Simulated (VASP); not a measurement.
# Ba3PN (Pm-3m) in VASP: further runs

Ba3PN is run at these levels: r2SCAN+D4; tasks: single point, relaxation of cell and atoms.

All numbers are computed with VASP 6.6.1; they aren't measurements. Logs are shortened: lines on timing, memory, paths and dates and some standing lists are left out, and cuts for length are marked.

## Step 1: The cell of the first run

It takes space group Pm-3m (No. 221, cubic). Conventional cell: a = 5.363 Å, b = 5.363 Å, c = 5.363 Å, α = 90.00°, β = 90.00°, γ = 90.00°. Within 3.5 Å of Ba (site symmetry 4/mmm) lie 2 N at 2.68 Å. Within 5.0 Å of P (site symmetry m-3m) lie 12 Ba at 3.79 Å and 8 N at 4.64 Å. Within 3.5 Å of N (site symmetry m-3m) lie 6 Ba at 2.68 Å.

## Step 2: Single point, r2SCAN+D4

POSCAR

```
Ba3PN
1.0
    5.3627608897      0.0000000000      0.0000000000
    0.0000000000      5.3627608897      0.0000000000
    0.0000000000      0.0000000000      5.3627608897
Ba P N
3 1 1
Direct
    0.0000000000      0.5000000000      0.5000000000
    0.5000000000      0.0000000000      0.5000000000
    0.5000000000      0.5000000000      0.0000000000
    0.0000000000      0.0000000000      0.0000000000
    0.5000000000      0.5000000000      0.5000000000
```

INCAR.step1

```
PREC = Accurate
ENCUT = 520
ISMEAR = 0
SIGMA = 0.01
LREAL = False
LASPH = True
NELM = 100
NBANDS = 28
GGA = PE
ALGO = Normal
EDIFF = 1E-4
LWAVE = True
LCHARG = False
```

INCAR.step2

```
PREC = Accurate
ENCUT = 520
EDIFF = 1E-6
ISMEAR = 0
SIGMA = 0.01
LREAL = False
LASPH = True
NELM = 100
ALGO = Normal
ISIF = 2
LWAVE = False
LCHARG = False
METAGGA = R2SCAN
LMIXTAU = True
IVDW = 13
VDW_S6 = 1.0
VDW_S8 = 0.6018749
VDW_A1 = 0.51559235
VDW_A2 = 5.77342911
NBANDS = 28
ISTART = 1
```

KPOINTS

```
Automatic mesh
0
Gamma
  4 4 4
  0.5 0.5 0.5
```

Potentials or basis: VASP PAW PBE potentials, release 64 (Ba_sv, P, N).

On the command line:

```
$ cat potpaw_PBE.64/Ba_sv/POTCAR potpaw_PBE.64/P/POTCAR potpaw_PBE.64/N/POTCAR > POTCAR
$ cp INCAR.step1 INCAR
$ mpirun -np 1 vasp_std > vasp.out
$ cp INCAR.step2 INCAR
$ mpirun -np 1 vasp_std > vasp.out
```

OUTCAR:

```text
PREC = Accurate
   ENCUT = 520
   EDIFF = 1E-6
   ISMEAR = 0
   LREAL = False
   LASPH = True
   NELM = 100
   ISIF = 2
   METAGGA = R2SCAN
   IVDW = 13
   ISTART = 1

 ion  position               nearest neighbor table
   1  0.000  0.500  0.500-   5 2.68   5 2.68   4 3.79   2 3.79   3 3.79   4 3.79   2 3.79   4 3.79
                             4 3.79   2 3.79   3 3.79   3 3.79   3 3.79   2 3.79
   2  0.500  0.000  0.500-   5 2.68   5 2.68   4 3.79   1 3.79   3 3.79   4 3.79   1 3.79   3 3.79
                             3 3.79   3 3.79   1 3.79   4 3.79   4 3.79   1 3.79
   3  0.500  0.500  0.000-   5 2.68   5 2.68   4 3.79   1 3.79   1 3.79   2 3.79   2 3.79   2 3.79
                             4 3.79   2 3.79   1 3.79   4 3.79   1 3.79   4 3.79
   4  0.000  0.000  0.000-   1 3.79   2 3.79   3 3.79   1 3.79   2 3.79   1 3.79   3 3.79   1 3.79
                             2 3.79   3 3.79   2 3.79   3 3.79
   5  0.500  0.500  0.500-   1 2.68   2 2.68   3 2.68   3 2.68   2 2.68   1 2.68

  LATTYP: Found a simple cubic cell.
 ALAT       =     5.3627608897

  Lattice vectors:

 A1 = (   5.3627608897,   0.0000000000,   0.0000000000)
 A2 = (   0.0000000000,   5.3627608897,   0.0000000000)
 A3 = (   0.0000000000,   0.0000000000,   5.3627608897)

Analysis of symmetry for initial positions (statically):
=====================================================================
 Subroutine PRICEL returns:
 Original cell was already a primitive cell.

 Routine SETGRP: Setting up the symmetry group for a
 simple cubic supercell.

 Subroutine GETGRP returns: Found 48 space group operations
 (whereof 48 operations were pure point group operations)
 out of a pool of 48 trial point group operations.

The static configuration has the point symmetry O_h .

Analysis of symmetry for dynamics (positions and initial velocities):
=====================================================================
 Subroutine PRICEL returns:
 Original cell was already a primitive cell.

 Routine SETGRP: Setting up the symmetry group for a
 simple cubic supercell.

 Subroutine GETGRP returns: Found 48 space group operations
 (whereof 48 operations were pure point group operations)
 out of a pool of 48 trial point group operations.

The dynamic configuration has the point symmetry O_h .

 Subroutine INISYM returns: Found 48 space group operations
 (whereof 48 operations are pure point group operations),
 and found     1 'primitive' translations

----------------------------------------------------------------------------------------

                                     Primitive cell

  volume of cell :     154.2287

  direct lattice vectors                    reciprocal lattice vectors
     5.362760890  0.000000000  0.000000000     0.186471115  0.000000000  0.000000000
     0.000000000  5.362760890  0.000000000     0.000000000  0.186471115  0.000000000
     0.000000000  0.000000000  5.362760890     0.000000000  0.000000000  0.186471115

  length of vectors
     5.362760890  5.362760890  5.362760890     0.186471115  0.186471115  0.186471115

  position of ions in fractional coordinates (direct lattice)
     0.000000000  0.500000000  0.500000000
     0.500000000  0.000000000  0.500000000
     0.500000000  0.500000000  0.000000000
     0.000000000  0.000000000  0.000000000
     0.500000000  0.500000000  0.500000000

  ion indices of the primitive-cell ions
   primitive index   ion index
                 1           1
                 2           2
                 3           3
                 4           4
                 5           5

----------------------------------------------------------------------------------------

 KPOINTS: Automatic mesh

Automatic generation of k-mesh.
 Grid dimensions read from file:
 generate k-points for:    4    4    4

 Generating k-lattice:

  Cartesian coordinates                     Fractional coordinates (reciprocal lattice)
     0.046617779  0.000000000  0.000000000     0.250000000  0.000000000  0.000000000
     0.000000000  0.046617779  0.000000000     0.000000000  0.250000000  0.000000000
     0.000000000  0.000000000  0.046617779     0.000000000  0.000000000  0.250000000

  Length of vectors
     0.046617779  0.046617779  0.046617779

  Shift w.r.t. Gamma in fractional coordinates (k-lattice)
     0.500000000  0.500000000  0.500000000

 Subroutine IBZKPT returns following result:
 ===========================================

 Found      4 irreducible k-points:

 Following reciprocal coordinates:
            Coordinates               Weight
  0.125000  0.125000  0.125000      8.000000
  0.375000  0.125000  0.125000     24.000000
  0.375000  0.375000  0.125000     24.000000
  0.375000  0.375000  0.375000      8.000000
   k-points           NKPTS =      4   k-points in BZ     NKDIM =      4   number of bands    NBANDS=     28
   number of dos      NEDOS =    301   number of ions     NIONS =      5
   total plane-waves  NPLWV =  64000
   dimension x,y,z NGX =    40 NGY =   40 NGZ =   40
   dimension x,y,z NGXF=    80 NGYF=   80 NGZF=   80
   ions per type =               3   1   1
   NGX,Y,Z   is equivalent  to a cutoff of  12.40, 12.40, 12.40 a.u.
   NGXF,Y,Z  is equivalent  to a cutoff of  24.80, 24.80, 24.80 a.u.
 SYSTEM =  unknown system
   PREC   = accura    normal or accurate (medium, high low for compatibility)
   ISTART =      1    job   : 0-new  1-cont  2-samecut
   ICHARG =      0    charge: 1-file 2-atom 10-const
   ISPIN  =      1    spin polarized calculation?
   LNONCOLLINEAR =      F non collinear calculations
   LSORBIT =      F    spin-orbit coupling
   LASPH  =      T    aspherical Exc in radial PAW
   ENCUT  =  520.0 eV  38.22 Ry    6.18 a.u.   9.97  9.97  9.97*2*pi/ulx,y,z
   NELM   =    100;   NELMIN=  2; NELMDL=  0     # of ELM steps
   EDIFF  = 0.1E-05   stopping-criterion for ELM
   LREAL  =      F    real-space projection
   EDIFFG = 0.1E-04   stopping-criterion for IOM
   NSW    =      0    number of steps for IOM
   IBRION =     -1    ionic relax: 0-MD 1-quasi-New 2-CG
   NFREE  =      0    steps in history (QN), initial steepest desc. (CG)
   ISIF   =      2    stress and relaxation
   ISYM   =      2    0-nonsym 1-usesym 2-fastsym
   POTIM  = 0.5000    time-step for ionic-motion
   TEBEG  =    0.0;   TEEND  =   0.0 temperature during run
   PSTRESS=    0.0 pullay stress
   NELECT =      40.0000    total number of electrons
   NUPDOWN=      -1.0000    fix difference up-down
   EMIN   =  10.00;   EMAX   =-10.00  energy-range for DOS
   EFERMI =   0.00;   METHOD = LEGACY
   ISMEAR =     0;   SIGMA  =   0.01  broadening in eV -4-tet -1-fermi 0-gaus
   EFERMI_NEDOS =   21; number of points for ismear=-14 and -15
   IALGO  =     38    algorithm
   IMIX   =      4    mixing-type and parameters
     AMIX     =   0.40;   BMIX     =  1.00
     AMIX_MAG =   1.60;   BMIX_MAG =  1.00
  volume/ion in A,a.u.               =      30.85       208.16
  Fermi-wavevector in a.u.,A,eV,Ry     =   1.044014  1.972901 14.829882  1.089966
  Thomas-Fermi vector in A             =   2.178748
   LORBIT       =      0    0 simple, 1 ext, 2 COOP (PROOUT), +10 PAW based schemes
   METAGGA = R2SCAN    functional components
   LHFCALC =     F    Hartree Fock is set to
   AEXX    =    0.0000 exact exchange contribution
   IVDW    =    13    specifies the selected vdW correction
   LEPSILON=     F    determine dielectric tensor
   LRPA    =     F    only Hartree local field effects (RPA)
 non-spin polarized calculation
 Gauss-broadening in eV      SIGMA  =   0.01
  energy-cutoff  :      520.00
  volume of cell :      154.23
 maximum number of plane-waves:      4167
 NGX is ok and might be reduce to    40
   NGX = 19   NGY = 19   NGZ = 19

 number of electron      39.9999992 magnetization

 Free energy of the ion-electron system (eV)
  ---------------------------------------------------
  ext. energy  EPLUGINS =         0.00000000
  ---------------------------------------------------
  free energy    TOTEN  =      -101.20841133 eV

  energy without entropy =     -101.20841133  energy(sigma->0) =     -101.20841133

 E-fermi :   2.9743     XC(G=0):  -9.3541

 val. band max:        2.9011758192   @ k =   0.1250   0.1250   0.1250
 cond. band min:       3.8602197420   @ k =   0.1250   0.1250   0.1250
 fundamental gap:      0.9590439228
 Fermi energy:         2.9742605450

 k-point     1 :       0.1250    0.1250    0.1250
  band No.  band energies     occupation
      1     -25.8328      2.00000
      2     -25.5636      2.00000
      3     -25.5636      2.00000
      4     -11.4876      2.00000
      5     -11.1067      2.00000
      6     -11.1067      2.00000
[... 20 lines left out ...]
     27       7.2683      0.00000
     28       7.5647      0.00000

 k-point     2 :       0.3750    0.1250    0.1250
  band No.  band energies     occupation
      1     -25.7678      2.00000
      2     -25.6278      2.00000
      3     -25.5626      2.00000
      4     -11.7907      2.00000
      5     -10.9552      2.00000
      6     -10.9461      2.00000
[... 20 lines left out ...]
     27       6.9360      0.00000
     28       7.4941      0.00000

 k-point     3 :       0.3750    0.3750    0.1250
  band No.  band energies     occupation
      1     -25.7132      2.00000
      2     -25.6350      2.00000
      3     -25.6061      2.00000
      4     -12.2331      2.00000
      5     -11.1672      2.00000
      6     -10.8916      2.00000
[... 20 lines left out ...]
     27       7.0878      0.00000
     28       7.5494      0.00000

 k-point     4 :       0.3750    0.3750    0.3750
  band No.  band energies     occupation
      1     -25.6806      2.00000
      2     -25.6338      2.00000
      3     -25.6338      2.00000
      4     -12.6533      2.00000
      5     -11.1610      2.00000
      6     -11.1255      2.00000
[... 20 lines left out ...]
     27       6.4437      0.00000
     28       7.9057      0.00000

------------------------ aborting loop because EDIFF is reached ----------------------------------------

  DFT-D4 for vdW energy calculation

  Edisp (eV):   -0.35975

  FORCE on cell =-STRESS in cart. coord.  units (eV):
  Direction    XX          YY          ZZ          XY          YZ          ZX
  --------------------------------------------------------------------------------------
  -------------------------------------------------------------------------------------
  Total       1.26779     1.26779     1.26779     0.00000     0.00000     0.00000
  in kB      13.17022    13.17022    13.17022     0.00000     0.00000     0.00000
  external pressure =       13.17 kB  Pullay stress =        0.00 kB

 VOLUME and BASIS-vectors are now :
 -----------------------------------------------------------------------------
  energy-cutoff  :      520.00
  volume of cell :      154.23
      direct lattice vectors                 reciprocal lattice vectors
     5.362760890  0.000000000  0.000000000     0.186471115  0.000000000  0.000000000
     0.000000000  5.362760890  0.000000000     0.000000000  0.186471115  0.000000000
     0.000000000  0.000000000  5.362760890     0.000000000  0.000000000  0.186471115

 POSITION                                       TOTAL-FORCE (eV/Angst)
 -----------------------------------------------------------------------------------
      0.00000      2.68138      2.68138         0.000000      0.000000      0.000000
      2.68138      0.00000      2.68138         0.000000      0.000000      0.000000
      2.68138      2.68138      0.00000         0.000000      0.000000      0.000000
      0.00000      0.00000      0.00000         0.000000      0.000000      0.000000
      2.68138      2.68138      2.68138         0.000000      0.000000      0.000000
 -----------------------------------------------------------------------------------
    total drift:                                0.000000     -0.000000     -0.000000

  FREE ENERGIE OF THE ION-ELECTRON SYSTEM (eV)
  ---------------------------------------------------
  free  energy   TOTEN  =      -101.5681570916 eV

  energy  without entropy=     -101.5681570916  energy(sigma->0) =     -101.56815709
```

Run time: 47 s. Hardware: 1 thread of Intel Xeon 6975P-C (Granite Rapids), shared host; peak memory 0.27 GiB.

What came out:

- Free energy: -101.5682 eV
- Pressure: 1.3 GPa
- Band gap on the k mesh: 0.96 eV
- Dispersion energy per atom: -0.072 eV

Caveat: the PAW data sets were made with another functional, which shifts forces and pressure a little; spin-orbit coupling is left out, which moves the levels of the heavy elements; a shifted mesh leaves out Γ, where band edges can lie.

## Step 3: Relaxation of cell and atoms, r2SCAN+D4

This run uses another cell than the first one, of 32.39 Å³/atom.

Edit POSCAR of step 2 so:

```diff
@@ -2,5 +2,5 @@
 1.0
-    5.3627608897      0.0000000000      0.0000000000
-    0.0000000000      5.3627608897      0.0000000000
-    0.0000000000      0.0000000000      5.3627608897
+    5.4507260000      0.0000000000      0.0000000000
+    0.0000000000      5.4507260000      0.0000000000
+    0.0000000000      0.0000000000      5.4507260000
 Ba P N
```

INCAR.step1

```
ALGO = Normal
EDIFF = 1E-4
ENCUT = 600
GGA = PE
ISMEAR = 0
LASPH = T
LCHARG = F
LREAL = F
LWAVE = T
NELM = 60
PREC = Accurate
SIGMA = 0.01
```

INCAR.step2

```
ALGO = Normal
EDIFF = 1E-7
EDIFFG = -0.01
ENCUT = 600
IBRION = 2
ISIF = 3
ISMEAR = 0
ISTART = 1
IVDW = 13
LASPH = T
LCHARG = F
LMIXTAU = T
LREAL = F
LWAVE = F
METAGGA = R2SCAN
NELM = 60
NSW = 80
PREC = Accurate
SIGMA = 0.01
VDW_A1 = 0.51559235
VDW_A2 = 5.77342911
VDW_S6 = 1.0
VDW_S8 = 0.6018749
```

KPOINTS is that of step 2.

Potentials or basis: VASP PAW PBE potentials, release 64 (Ba_sv, P, N).

On the command line:

```
$ cat potpaw_PBE.64/Ba_sv/POTCAR potpaw_PBE.64/P/POTCAR potpaw_PBE.64/N/POTCAR > POTCAR
$ cp INCAR.step1 INCAR
$ mpirun -np 1 vasp_std > vasp.out
$ cp INCAR.step2 INCAR
$ mpirun -np 1 vasp_std > vasp.out
```

Run time: 2.8 min. Hardware: 1 thread of Intel Xeon 6975P-C (Granite Rapids), shared host; peak memory 0.37 GiB.

It converged, with:

| Item | Value |
| --- | --- |
| Free energy | -101.5870 eV |
| Relaxed volume | 31.73 Å³/atom |
| Relaxed cell | a = 5.414 Å, b = 5.414 Å, c = 5.414 Å, α = 90.00°, β = 90.00°, γ = 90.00° |
| Space group after relaxing (to 0.1 Å) | Pm-3m (No. 221) |
| Energy gained by relaxing | 1.8 meV/atom |
| Ionic steps | 3 |
| Pressure after relaxing | 0.0 GPa |
| Band gap on the k mesh | 1.01 eV |
| Dispersion energy per atom | -0.070 eV |

Step by step:
```tsv
step	energy change (eV)	largest force (eV/Å)	pressure (GPa)	volume (Å³)
1	0.0000	0.0000	-0.85	161.94
2	-0.0085	0.0000	0.21	157.93
3	-0.0089	0.0000	0.00	158.67
```

Final structure:
```cif
data_structure
_symmetry_space_group_name_H-M 'P 1'
_symmetry_Int_Tables_number 1
_cell_length_a 5.4138
_cell_length_b 5.4138
_cell_length_c 5.4138
_cell_angle_alpha 90.000
_cell_angle_beta 90.000
_cell_angle_gamma 90.000
_cell_volume 158.67
loop_
_atom_site_label
_atom_site_type_symbol
_atom_site_fract_x
_atom_site_fract_y
_atom_site_fract_z
_atom_site_occupancy
Ba1 Ba 0.00000 0.50000 0.50000 1
Ba2 Ba 0.50000 0.00000 0.50000 1
Ba3 Ba 0.50000 0.50000 0.00000 1
P1 P 0.00000 0.00000 0.00000 1
N1 N 0.50000 0.50000 0.50000 1
```

Levels at points of the mesh, in eV from the valence-band top:
```
           k point  band 17  band 18  band 19  band 20  band 21  band 22  band 23  band 24
(0.12, 0.12, 0.12)    -0.86    -0.08     0.00     0.00     1.01     1.01     1.58     1.65
```

Caveat: the PAW data sets were made with another functional, which shifts forces and pressure a little; spin-orbit coupling is left out, which moves the levels of the heavy elements; a shifted mesh leaves out Γ, where band edges can lie. A k mesh can miss the band edges.
